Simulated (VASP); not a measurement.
# Ta2O5 (Pmmm) in VASP: notebook

Runs on Ta2O5. Level: r2SCAN. Tasks: single point.

All numbers are computed with VASP 6.6.1; they aren't measurements. Logs are shortened: lines on timing, memory, paths and dates and some standing lists are left out, and cuts for length are marked.

### 1 The cell of the first run

It takes space group Pmmm (No. 47, orthorhombic). The conventional cell has a = 3.624 Å, b = 3.801 Å, c = 6.229 Å, α = 90.00°, β = 90.00°, γ = 90.00°. Ta (site symmetry mmm) has 6 O at 1.90 to 2.13 Å within 2.5 Å. Ta (site symmetry mmm) has 6 O at 1.81 to 2.00 Å within 2.4 Å. O (site symmetry mm2) has 3 Ta at 2.00 to 2.13 Å and 9 O at 2.22 to 2.85 Å within 2.9 Å. Within 2.5 Å of O (site symmetry mmm) lie 2 Ta at 1.90 Å. O (site symmetry mmm) has 2 Ta at 1.81 Å within 2.4 Å. Within 2.5 Å of O (site symmetry mmm) lie 2 Ta at 1.90 Å.

### 2 Single point, r2SCAN (12.26 Å³/atom)

POSCAR

```
Ta2O5
1.0
    3.6243680963      0.0000000000      0.0000000000
    0.0000000000      3.8014188921      0.0000000000
    0.0000000000      0.0000000000      6.2290023809
Ta O
2 5
Direct
    0.5000000000      0.0000000000      0.5000000000
    0.0000000000      0.0000000000      0.0000000000
    0.0000000000      0.0000000000      0.3214586180
    0.0000000000      0.0000000000      0.6785413820
    0.5000000000      0.5000000000      0.5000000000
    0.5000000000      0.0000000000      0.0000000000
    0.0000000000      0.5000000000      0.0000000000
```

INCAR.step1

```
SYSTEM = Ta2O5
PREC = Accurate
ENCUT = 520
ISMEAR = 0
SIGMA = 0.02
LREAL = .False.
LASPH = .True.
NELM = 60
NBANDS = 35
GGA = PE
ALGO = Normal
EDIFF = 1E-4
LWAVE = .True.
LCHARG = .False.
```

INCAR.step2

```
SYSTEM = Ta2O5
PREC = Accurate
ENCUT = 520
EDIFF = 1E-7
ISMEAR = 0
SIGMA = 0.02
LREAL = .False.
LASPH = .True.
NELM = 60
ALGO = Normal
ISIF = 2
LWAVE = .False.
LCHARG = .False.
METAGGA = R2SCAN
LMIXTAU = .True.
NBANDS = 35
ISTART = 1
```

KPOINTS

```
regular mesh
0
Gamma
  8 8 4
  0 0 0
```

Potentials or basis: VASP PAW PBE potentials, release 64 (Ta_pv, O).

The run is started by

```
> cat potpaw_PBE.64/Ta_pv/POTCAR potpaw_PBE.64/O/POTCAR > POTCAR
> cp INCAR.step1 INCAR
> mpirun -np 1 vasp_std > vasp.out
> cp INCAR.step2 INCAR
> mpirun -np 1 vasp_std > vasp.out
```

OUTCAR:

```text
SYSTEM = Ta2O5
   PREC = Accurate
   ENCUT = 520
   EDIFF = 1E-7
   ISMEAR = 0
   LREAL = .False.
   LASPH = .True.
   NELM = 60
   ISIF = 2
   METAGGA = R2SCAN
   ISTART = 1

 ion  position               nearest neighbor table
   1  0.500  0.000  0.500-   5 1.90   5 1.90   3 2.13   4 2.13   3 2.13   4 2.13   2 3.60   2 3.60
                             2 3.60   2 3.60
   2  0.000  0.000  0.000-   6 1.81   6 1.81   7 1.90   7 1.90   3 2.00   4 2.00   1 3.60   1 3.60
                             1 3.60   1 3.60
   3  0.000  0.000  0.321-   2 2.00   1 2.13   1 2.13
   4  0.000  0.000  0.679-   2 2.00   1 2.13   1 2.13
   5  0.500  0.500  0.500-   1 1.90   1 1.90
   6  0.500  0.000  0.000-   2 1.81   2 1.81
   7  0.000  0.500  0.000-   2 1.90   2 1.90

  LATTYP: Found a simple orthorhombic cell.
 ALAT       =     3.6243680963
 B/A-ratio  =     1.0488501143
 C/A-ratio  =     1.7186450756

  Lattice vectors:

 A1 = (   3.6243680963,   0.0000000000,   0.0000000000)
 A2 = (   0.0000000000,   3.8014188921,   0.0000000000)
 A3 = (   0.0000000000,   0.0000000000,   6.2290023809)

Analysis of symmetry for initial positions (statically):
=====================================================================
 Subroutine PRICEL returns:
 Original cell was already a primitive cell.

 Routine SETGRP: Setting up the symmetry group for a
 simple orthorhombic supercell.

 Subroutine GETGRP returns: Found  8 space group operations
 (whereof  8 operations were pure point group operations)
 out of a pool of  8 trial point group operations.

The static configuration has the point symmetry D_2h.

Analysis of symmetry for dynamics (positions and initial velocities):
=====================================================================
 Subroutine PRICEL returns:
 Original cell was already a primitive cell.

 Routine SETGRP: Setting up the symmetry group for a
 simple orthorhombic supercell.

 Subroutine GETGRP returns: Found  8 space group operations
 (whereof  8 operations were pure point group operations)
 out of a pool of  8 trial point group operations.

The dynamic configuration has the point symmetry D_2h.

 Subroutine INISYM returns: Found  8 space group operations
 (whereof  8 operations are pure point group operations),
 and found     1 'primitive' translations

----------------------------------------------------------------------------------------

[... 106 lines left out ...]
   IBRION =     -1    ionic relax: 0-MD 1-quasi-New 2-CG
   NFREE  =      0    steps in history (QN), initial steepest desc. (CG)
   ISIF   =      2    stress and relaxation
   ISYM   =      2    0-nonsym 1-usesym 2-fastsym
   POTIM  = 0.5000    time-step for ionic-motion
   TEBEG  =    0.0;   TEEND  =   0.0 temperature during run
   PSTRESS=    0.0 pullay stress
   NELECT =      52.0000    total number of electrons
   NUPDOWN=      -1.0000    fix difference up-down
   EMIN   =  10.00;   EMAX   =-10.00  energy-range for DOS
   EFERMI =   0.00;   METHOD = LEGACY
   ISMEAR =     0;   SIGMA  =   0.02  broadening in eV -4-tet -1-fermi 0-gaus
   EFERMI_NEDOS =   21; number of points for ismear=-14 and -15
   IALGO  =     38    algorithm
   IMIX   =      4    mixing-type and parameters
     AMIX     =   0.40;   BMIX     =  1.00
     AMIX_MAG =   1.60;   BMIX_MAG =  1.00
  volume/ion in A,a.u.               =      12.26        82.74
  Fermi-wavevector in a.u.,A,eV,Ry     =   1.385300  2.617837 26.110336  1.919056
  Thomas-Fermi vector in A             =   2.509723
   LORBIT       =      0    0 simple, 1 ext, 2 COOP (PROOUT), +10 PAW based schemes
   METAGGA = R2SCAN    functional components
   LHFCALC =     F    Hartree Fock is set to
   AEXX    =    0.0000 exact exchange contribution
   IVDW    =     0    specifies the selected vdW correction
   LEPSILON=     F    determine dielectric tensor
   LRPA    =     F    only Hartree local field effects (RPA)
 non-spin polarized calculation
 Gauss-broadening in eV      SIGMA  =   0.02
  energy-cutoff  :      520.00
  volume of cell :       85.82
 maximum number of plane-waves:      2338
 NGX is ok and might be reduce to    28
   NGX = 13   NGY = 15   NGZ = 23

 number of electron      52.0000017 magnetization

 Free energy of the ion-electron system (eV)
  ---------------------------------------------------
  ext. energy  EPLUGINS =         0.00000000
  ---------------------------------------------------
  free energy    TOTEN  =      -145.97236494 eV

  energy without entropy =     -145.97236494  energy(sigma->0) =     -145.97236494

 E-fermi :   2.6908     XC(G=0): -11.4598

 val. band max:        2.5620970541   @ k =   0.5000   0.5000   0.5000
 cond. band min:       3.2313783298   @ k =   0.5000   0.0000   0.0000
 fundamental gap:      0.6692812756
 Fermi energy:         2.6907989606

 k-point     1 :       0.0000    0.0000    0.0000
  band No.  band energies     occupation
      1     -35.2875      2.00000
      2     -35.0124      2.00000
      3     -34.8332      2.00000
      4     -32.8957      2.00000
      5     -32.7463      2.00000
      6     -32.4855      2.00000
[... 901 lines left out ...]
     34      11.2074      0.00000
     35      12.0400      0.00000

 [... further k-points ...]

------------------------ aborting loop because EDIFF is reached ----------------------------------------

  FORCE on cell =-STRESS in cart. coord.  units (eV):
  Direction    XX          YY          ZZ          XY          YZ          ZX
  --------------------------------------------------------------------------------------
  -------------------------------------------------------------------------------------
  Total        9.2050365      9.2055164      8.6291555     -0.0000000      0.0000000      0.0000000
  in kB      171.8460576    171.8550157    161.0951090     -0.0000000      0.0000000      0.0000000
  external PRESSURE =     168.2653941 kB  Pullay stress =       0.0000000 kB

 VOLUME and BASIS-vectors are now :
 -----------------------------------------------------------------------------
  energy-cutoff  :      520.00
  volume of cell :       85.82
      direct lattice vectors                 reciprocal lattice vectors
     3.624368096  0.000000000  0.000000000     0.275910165  0.000000000  0.000000000
     0.000000000  3.801418892  0.000000000     0.000000000  0.263059670  0.000000000
     0.000000000  0.000000000  6.229002381     0.000000000  0.000000000  0.160539351

 POSITION                                       TOTAL-FORCE (eV/Angst)
 -----------------------------------------------------------------------------------
      1.81218      0.00000      3.11450         0.000000      0.000000     -0.000000
      0.00000      0.00000      0.00000         0.000000      0.000000     -0.000000
      0.00000      0.00000      2.00237         0.000000      0.000000      0.043056
      0.00000      0.00000      4.22664         0.000000      0.000000     -0.043056
      1.81218      1.90071      3.11450         0.000000      0.000000     -0.000000
      1.81218      0.00000      0.00000         0.000000      0.000000     -0.000000
      0.00000      1.90071      0.00000         0.000000      0.000000     -0.000000
 -----------------------------------------------------------------------------------
    total drift:                                0.000000      0.000000      0.000000

  FREE ENERGIE OF THE ION-ELECTRON SYSTEM (eV)
  ---------------------------------------------------
  free  energy   TOTEN  =      -145.9723649408 eV

  energy  without entropy=     -145.9723649408  energy(sigma->0) =     -145.97236494
```

OUTCAR.step1:

```text
SYSTEM = Ta2O5
   PREC = Accurate
   ENCUT = 520
   ISMEAR = 0
   LREAL = .False.
   LASPH = .True.
[... 1157 lines left out ...]
      1.81218      1.90071      3.11450         0.000000      0.000000      0.000000
      1.81218      0.00000      0.00000         0.000000      0.000000      0.000000
      0.00000      1.90071      0.00000         0.000000      0.000000      0.000000
 -----------------------------------------------------------------------------------
    total drift:                                0.000000      0.000000      0.000000

  FREE ENERGIE OF THE ION-ELECTRON SYSTEM (eV)
  ---------------------------------------------------
  free  energy   TOTEN  =       -65.5935214503 eV

  energy  without entropy=      -65.5935214503  energy(sigma->0) =      -65.59352145
```

Run time: 8.5 min. Hardware: 1 thread of Intel Xeon 6975P-C (Granite Rapids), shared host; peak memory 0.32 GiB.

Results:

```yaml
Free_energy: -145.9724 eV
Pressure: 16.8 GPa
Largest_force: 0.043 eV/Å
Band_gap_on_the_k_mesh: 0.67 eV (least direct gap 0.92 eV)
```

Forces in eV/Å, atoms in the order of the input:
```
Ta   0.000  0.000  0.000
Ta   0.000  0.000  0.000
O    0.000  0.000  0.043
O    0.000  0.000 -0.043
O    0.000  0.000  0.000
O    0.000  0.000  0.000
O    0.000  0.000  0.000
```

Levels at points of the mesh, in eV from the valence-band top:
```tsv
k point	band 23	band 24	band 25	band 26	band 27	band 28	band 29	band 30
(0.00, 0.00, 0.00)	-1.69	-1.00	-0.82	-0.77	0.90	1.33	1.67	2.72
(0.50, 0.00, 0.00)	-2.22	-1.80	-1.33	-1.18	0.67	0.83	2.99	4.00
(0.00, 0.50, 0.00)	-2.73	-1.62	-1.34	-0.90	1.22	2.80	4.59	4.61
(0.50, 0.50, 0.00)	-2.34	-1.77	-1.02	0.00	0.92	4.04	4.16	5.17
(0.00, 0.00, 0.50)	-2.04	-1.49	-0.84	-0.77	1.34	1.73	1.94	2.93
(0.50, 0.00, 0.50)	-2.42	-1.71	-1.38	-1.04	0.73	1.31	2.04	3.76
(0.00, 0.50, 0.50)	-2.81	-1.83	-1.67	-1.60	1.99	3.54	4.59	4.63
(0.50, 0.50, 0.50)	-3.51	-2.63	-1.00	0.00	1.42	3.85	4.20	5.08
```

Caveat: the cell stands under pressure; semilocal functionals underestimate gaps, and a narrow one can read as zero; the PAW data sets were made with another functional, which shifts forces and pressure a little; spin-orbit coupling is left out, which moves the levels of the heavy elements. A k mesh can miss the band edges.

### 3 Single point, r2SCAN (12.65 Å³/atom)

This run uses another cell than the first one, of 12.65 Å³/atom.

POSCAR

```
Ta2O5
1.0
    3.6456044756      0.0000000000      0.0000000000
    0.0000000000      3.8302238349      0.0000000000
    0.0000000000      0.0000000000      6.3422988452
Ta O
2 5
Direct
    0.5000000000      0.0000000000      0.5000000000
    0.0000000000      0.0000000000      0.0000000000
    0.0000000000      0.0000000000      0.3208373821
    0.0000000000      0.0000000000      0.6791626179
    0.5000000000      0.5000000000      0.5000000000
    0.5000000000      0.0000000000      0.0000000000
    0.0000000000      0.5000000000      0.0000000000
```

INCAR.step1

```
PREC = Accurate
ENCUT = 520
ISMEAR = 0
SIGMA = 0.02
LREAL = False
LASPH = True
NELM = 100
NBANDS = 35
GGA = PE
ALGO = Normal
EDIFF = 1E-4
LWAVE = True
LCHARG = False
```

INCAR.step2

```
PREC = Accurate
ENCUT = 520
EDIFF = 1E-6
ISMEAR = 0
SIGMA = 0.02
LREAL = False
LASPH = True
NELM = 100
ALGO = Normal
ISIF = 2
LWAVE = False
LCHARG = True
METAGGA = R2SCAN
LMIXTAU = True
LELF = True
LVHAR = True
NBANDS = 35
ISTART = 1
```

KPOINTS

```
regular mesh
0
Gamma
  8 8 4
```

Potentials or basis: VASP PAW PBE potentials, release 64 (Ta_pv, O).

The run is started by

```
> cat potpaw_PBE.64/Ta_pv/POTCAR potpaw_PBE.64/O/POTCAR > POTCAR
> cp INCAR.step1 INCAR
> mpirun -np 1 vasp_std > vasp.out
> cp INCAR.step2 INCAR
> mpirun -np 1 vasp_std > vasp.out
```

OUTCAR:

```text
PREC = Accurate
   ENCUT = 520
   EDIFF = 1E-6
   ISMEAR = 0
   LREAL = False
   LASPH = True
   NELM = 100
   ISIF = 2
   METAGGA = R2SCAN
   ISTART = 1

 ion  position               nearest neighbor table
   1  0.500  0.000  0.500-   5 1.92   5 1.92   3 2.15   4 2.15   3 2.15   4 2.15
   2  0.000  0.000  0.000-   6 1.82   6 1.82   7 1.92   7 1.92   3 2.03   4 2.03
   3  0.000  0.000  0.321-   2 2.03   1 2.15   1 2.15
   4  0.000  0.000  0.679-   2 2.03   1 2.15   1 2.15
   5  0.500  0.500  0.500-   1 1.92   1 1.92
   6  0.500  0.000  0.000-   2 1.82   2 1.82
   7  0.000  0.500  0.000-   2 1.92   2 1.92

  LATTYP: Found a simple orthorhombic cell.
 ALAT       =     3.6456044756
 B/A-ratio  =     1.0506416317
 C/A-ratio  =     1.7397111748

  Lattice vectors:

 A1 = (   3.6456044756,   0.0000000000,   0.0000000000)
 A2 = (   0.0000000000,   3.8302238349,   0.0000000000)
 A3 = (   0.0000000000,   0.0000000000,   6.3422988452)

Analysis of symmetry for initial positions (statically):
=====================================================================
 Subroutine PRICEL returns:
 Original cell was already a primitive cell.

[... 185 lines left out ...]
 Fermi energy:         2.4525244873

 k-point     1 :       0.0000    0.0000    0.0000
  band No.  band energies     occupation
      1     -35.6330      2.00000
      2     -35.3407      2.00000
      3     -35.1861      2.00000
      4     -33.2463      2.00000
      5     -33.1043      2.00000
      6     -32.8595      2.00000
[... 901 lines left out ...]
     34      10.6443      0.00000
     35      11.6635      0.00000

 [... further k-points ...]

------------------------ aborting loop because EDIFF is reached ----------------------------------------

  FORCE on cell =-STRESS in cart. coord.  units (eV):
  Direction    XX          YY          ZZ          XY          YZ          ZX
  --------------------------------------------------------------------------------------
  -------------------------------------------------------------------------------------
  Total        4.8420892      4.8066278      4.2554337     -0.0000000      0.0000000      0.0000000
  in kB       87.5997688     86.9582252     76.9863983     -0.0000000      0.0000000      0.0000000
  external PRESSURE =      83.8481307 kB  Pullay stress =       0.0000000 kB

 VOLUME and BASIS-vectors are now :
 -----------------------------------------------------------------------------
  energy-cutoff  :      520.00
  volume of cell :       88.56
      direct lattice vectors                 reciprocal lattice vectors
     3.645604476  0.000000000  0.000000000     0.274302933  0.000000000  0.000000000
     0.000000000  3.830223835  0.000000000     0.000000000  0.261081347  0.000000000
     0.000000000  0.000000000  6.342298845     0.000000000  0.000000000  0.157671536

 POSITION                                       TOTAL-FORCE (eV/Angst)
 -----------------------------------------------------------------------------------
      1.82280      0.00000      3.17115         0.000000     -0.000000      0.000000
      0.00000      0.00000      0.00000         0.000000     -0.000000      0.000000
      0.00000      0.00000      2.03485         0.000000      0.000000      0.030500
      0.00000      0.00000      4.30745         0.000000      0.000000     -0.030500
      1.82280      1.91511      3.17115         0.000000     -0.000000      0.000000
      1.82280      0.00000      0.00000         0.000000     -0.000000      0.000000
      0.00000      1.91511      0.00000         0.000000     -0.000000      0.000000
 -----------------------------------------------------------------------------------
    total drift:                                0.000000      0.000000      0.000000

  FREE ENERGIE OF THE ION-ELECTRON SYSTEM (eV)
  ---------------------------------------------------
  free  energy   TOTEN  =      -146.1853066948 eV

  energy  without entropy=     -146.1853066948  energy(sigma->0) =     -146.18530669
```

OSZICAR.step1:

```text
N       E                     dE             d eps       ncg     rms          rms(c)
DAV:   1     0.466102997239E+03    0.46610E+03   -0.29257E+04  5250   0.149E+03
DAV:   2    -0.488423674792E+02   -0.51495E+03   -0.49762E+03  6364   0.420E+02
DAV:   3    -0.815822508706E+02   -0.32740E+02   -0.32565E+02  6235   0.109E+02
DAV:   4    -0.819838490078E+02   -0.40160E+00   -0.40106E+00  6356   0.132E+01
DAV:   5    -0.819890249276E+02   -0.51759E-02   -0.51749E-02  6197   0.145E+00    0.513E+01
DAV:   6    -0.663642351701E+02    0.15625E+02   -0.65747E+01  6104   0.513E+01    0.191E+01
DAV:   7    -0.660258738186E+02    0.33836E+00   -0.37409E+00  6206   0.118E+01    0.126E+01
DAV:   8    -0.659148537136E+02    0.11102E+00   -0.60029E-01  6073   0.590E+00    0.196E+00
DAV:   9    -0.658888844807E+02    0.25969E-01   -0.71776E-02  5896   0.188E+00    0.662E-01
DAV:  10    -0.658856524639E+02    0.32320E-02   -0.16754E-02  6003   0.859E-01    0.345E-01
DAV:  11    -0.658860479443E+02   -0.39548E-03   -0.19663E-03  6051   0.267E-01    0.113E-01
DAV:  12    -0.658861298379E+02   -0.81894E-04   -0.20375E-04  4984   0.111E-01
   1 F= -.65886130E+02 E0= -.65886130E+02  d E =-.141060E-19
```

Wall time 6.9 min (1 thread of Intel Xeon 6975P-C (Granite Rapids), shared host); peak memory 0.32 GiB.

What came out:

| Quantity | Value |
| --- | --- |
| Free energy | -146.1853 eV |
| Pressure | 8.4 GPa |
| Largest force | 0.030 eV/Å |
| Band gap on the k mesh | 0.63 eV (least direct gap 0.90 eV) |

Forces on the atoms (eV/Å):
```
Ta   0.000  0.000  0.000
Ta   0.000  0.000  0.000
O    0.000  0.000  0.030
O    0.000  0.000 -0.030
O    0.000  0.000  0.000
O    0.000  0.000  0.000
O    0.000  0.000  0.000
```

Stress tensor (GPa, compression positive):
```
8.76 0.00 0.00
0.00 8.70 0.00
0.00 0.00 7.70
```

Caveat: the cell stands under pressure; semilocal functionals underestimate gaps, and a narrow one can read as zero; the PAW data sets were made with another functional, which shifts forces and pressure a little; spin-orbit coupling is left out, which moves the levels of the heavy elements.
